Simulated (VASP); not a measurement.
Input of a VASP 6.6.1 run:

INCAR

```
SYSTEM = Ba8Zn4F23
ALGO     = Normal         ! electronic algorithm
EDIFF    = 1E-6           ! SCF threshold, eV
ENCUT    = 520            ! plane-wave cutoff, eV
GGA      = PS             ! functional
ISIF     = 2              ! what is computed and relaxed
ISMEAR   = 0              ! smearing method
LASPH    = .True.         ! aspherical terms in the spheres
LCHARG   = .True.         ! write CHGCAR
LELF     = .True.         ! ELF
LREAL    = Auto         
LVHAR    = .True.       
LWAVE    = .False.        ! write WAVECAR
NBANDS   = 168            ! bands
NELECT   = 288.0        
NELM     = 60             ! most SCF steps
PREC     = Accurate       ! precision mode
SIGMA    = 0.01           ! smearing width, eV
```

The input KPOINTS:

```
k-points
0
Gamma
  1 1 1
  0 0 0
```

The input POSCAR:

```
Ba8Zn4F23
1.0
    0.0000000000     -8.2140350200      0.0000000000
    8.2140350200      0.0000000000      0.0000000000
   -2.0535087500      2.0535087500      7.9298140800
Ba Zn F
8 4 23
Direct
    0.4163016957      0.4247824241      0.7136062640
    0.0687590347      0.0845853612      0.2981254007
    0.4137215171      0.9308207247      0.6981017391
    0.0835418593      0.5805331663      0.3036090097
    0.9481983375      0.4250371884      0.7109272605
    0.5715569315      0.0653166988      0.3055144768
    0.9304779777      0.9320730525      0.6928651724
    0.5852635721      0.5784379377      0.3262564511
    0.2559863298      0.2493095869      0.0096886256
    0.2514749425      0.7495630308     -0.0019634760
    0.7479165360      0.2493434243     -0.0015745640
    0.7506103500      0.7481955807      0.0080212473
    0.3573852385      0.3165827585      0.2497510005
    0.1731209630      0.1802219797      0.7649563961
    0.2280170284      0.0026758903      0.0235430488
    0.1271852832      0.3736849627      0.4937127101
    0.3788262009      0.1343884800      0.5020240021
    0.0133666239      0.2803690161      0.0480635480
    0.3363455438      0.7955001481      0.2360603895
    0.1791893942      0.7032681191      0.7592925810
    0.2635744602      0.4945856496     -0.0147406987
    0.1247028948      0.8830482129      0.4864658819
    0.3683943397      0.6288896985      0.5096564635
   -0.0116580509      0.7128713655     -0.0045301188
    0.7747112766      0.2867277228      0.2363732593
    0.7215882496      0.2075284739      0.7624161095
    0.7680177320     -0.0289147116     -0.0448975217
    0.6590662688      0.5076846401      0.6214730825
    0.8683643982      0.1355657207      0.4973149383
    0.4918125624      0.2106701039     -0.0378739018
    0.7936826710      0.8295341130      0.2486798530
    0.7204826195      0.5080521884      0.0140766226
    0.6268481168      0.8769320274      0.5199882316
    0.8886686179      0.6275120736      0.4986529268
    0.5009391759      0.7572526680     -0.0496418953
```

Potentials or basis: VASP PAW PBE potentials, release 64 (Ba_sv, Zn, F).

Run with:

```sh
$ cat potpaw_PBE.64/Ba_sv/POTCAR potpaw_PBE.64/Zn/POTCAR potpaw_PBE.64/F/POTCAR > POTCAR
$ mpirun -np 1 vasp_gam > vasp.out
```

Problem. Predict the largest force.

Solution. 0.205 eV/Å.

Forces in eV/Å, atoms in the order of the input:
```
Ba  -0.036  0.061  0.145
Ba  -0.026 -0.032 -0.171
Ba  -0.011 -0.007  0.141
Ba  -0.014  0.011 -0.204
Ba   0.005 -0.069  0.150
Ba   0.041  0.027 -0.134
Ba  -0.048  0.000  0.135
Ba  -0.036 -0.002 -0.178
Zn  -0.002 -0.001 -0.007
Zn  -0.023  0.012  0.010
Zn  -0.016 -0.028  0.029
Zn  -0.033  0.014 -0.067
F    0.001  0.039  0.067
F    0.002 -0.025 -0.051
F    0.011 -0.014 -0.008
F    0.025 -0.002  0.017
F    0.010  0.038 -0.010
F   -0.008  0.014 -0.053
F   -0.007  0.013  0.082
F    0.013 -0.005 -0.099
F    0.003  0.005  0.026
F   -0.001  0.008  0.010
F   -0.024 -0.027  0.032
F    0.024 -0.054  0.009
F    0.021 -0.013  0.076
F   -0.003  0.036 -0.095
F    0.041  0.006  0.009
F    0.100 -0.009 -0.050
F    0.015 -0.003  0.011
F    0.021  0.005  0.039
F   -0.024 -0.022  0.081
F   -0.013 -0.014 -0.013
F    0.003  0.003 -0.012
F   -0.017 -0.002  0.059
F    0.006  0.037  0.027
```

Caveat: the k points lie up to 0.79 Å⁻¹ apart; the cell carries a net charge on a neutralising background, which shifts energy and pressure; the PAW data sets were made with another functional, which shifts forces and pressure a little.

The PBEsol single point behind this (35 atoms in its input) took 2.8 min on one MPI rank of Intel Xeon Platinum 8488C (Sapphire Rapids). The host was shared with other jobs.
